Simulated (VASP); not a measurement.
```yaml
crystal:
  lattice:
    - [0.00000, 2.71960, 2.71960]
    - [2.71960, 0.00000, 2.71960]
    - [2.71960, 2.71960, 0.00000]
  atoms:
    - { symbol: Ce, position: [0.00000, 0.00000, 0.00000] }
    - { symbol: O, position: [0.25000, 0.25000, 0.25000] }
    - { symbol: O, position: [0.75000, 0.75000, 0.75000] }
```

These are r2SCAN meta-GGA, VASP's PBE PAW potentials (set 64) (plane waves; VASP) values and carry that method's errors. Settings: 520 eV cut-off, 7×7×7 Γ-centred mesh, Gaussian smearing of 0.050 eV, potentials Ce O.

Q: Give the energy at these volumes per atom, relative to the lowest: 12.57, 12.98, 13.38, 13.78, 14.18 Å³.

A: 34.6, 8.7, 0.0, 5.7, 23.8 meV/atom. A third-order Birch-Murnaghan fit gives B0 = 191 GPa and B0′ = 4.3.

Measured: bulk modulus 220 GPa (computed value off by -13.2 %), as given by High Pressure Brillouin Spectroscopy and X-ray Diffraction of Cerium Dioxide, PMC8269805; a 5.391 Å at 0 K (computed value off by +0.9 %), as given by Stimac et al., (2024), arXiv:2411.06536 [extrapolated to 0 K]. The calculation is for a static lattice, while the measured bulk modulus holds thermal and zero-point effects, which are part of the difference.

The compound is CeO2 in the fluorite structure. It was relaxed first. The run is not spin-polarised, so no magnetic state was tried.
